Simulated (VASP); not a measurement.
Set up this calculation in VASP 6.6.1, as the native input.

| Quantity | Value |
| --- | --- |
| Task | single point |
| Functional | PBE |
| Potentials or basis | VASP PAW PBE potentials, release 64 (K_sv, Na_pv, I, Cl) |
| Cutoff | 520 eV |
| k mesh | 6 × 6 × 4 |
| Occupations | gaussian, width 0.05 eV |
| Spin | no spin polarisation |
| Dipole correction | no |
| Further INCAR settings | ALGO = Fast; EDIFF = 1e-07; NBANDS = 23 |

The structure of KNaICl lies in POSCAR:

```
KNaICl
1.0
    4.2626578572      0.0000000000      0.0000000000
    0.0000000000      4.5937643567      0.0000000000
    0.0000000000      0.0000000000      7.1062536629
K Na I Cl
1 1 1 1
Direct
    0.5000000000      0.5000000000      0.5000000000
    0.0000000000      0.0000000000      0.0000000000
    0.5000000000      0.5000000000      0.0000000000
    0.0000000000      0.0000000000      0.5000000000
```

The cell comes from a database or a generator and needn't be the stable form of this composition.

The cell isn't the ideal one: strain +e along x and -e along y -0.0367, strain +e along z and -e/2 along x and y +0.0367.

One way to write it, as run:

INCAR

```
SYSTEM = KNaICl
  PREC = Accurate
  ENCUT = 520
  EDIFF = 1E-7
  ISMEAR = 0
  SIGMA = 0.05
  LREAL = .FALSE.
  LASPH = .TRUE.
  NELM = 100
  ALGO = Fast
  ISIF = 2
  LWAVE = .FALSE.
  LCHARG = .TRUE.
  GGA = PE
  LELF = .TRUE.
  LVHAR = .TRUE.
  NBANDS = 23
```

KPOINTS

```
Automatic mesh
0
G
  6 6 4
  0 0 0
```

Potentials or basis: VASP PAW PBE potentials, release 64 (K_sv, Na_pv, I, Cl).

Run with:

```bash
$ cat potpaw_PBE.64/K_sv/POTCAR potpaw_PBE.64/Na_pv/POTCAR potpaw_PBE.64/I/POTCAR potpaw_PBE.64/Cl/POTCAR > POTCAR
$ mpirun -np 1 vasp_std > vasp.out
```

It gave:

```json
{
 "Pressure": "0.3 GPa",
 "Band gap on the k mesh": "3.77 eV, indirect (least direct gap 3.82 eV)"
}
```

Caveat: spin-orbit coupling is left out, which moves the levels of the heavy elements.

It took 2 min on 1 thread of Intel(R) Xeon(R) Platinum 8559C (Emerald Rapids), with other jobs on the host, peak memory 0.34 GiB.
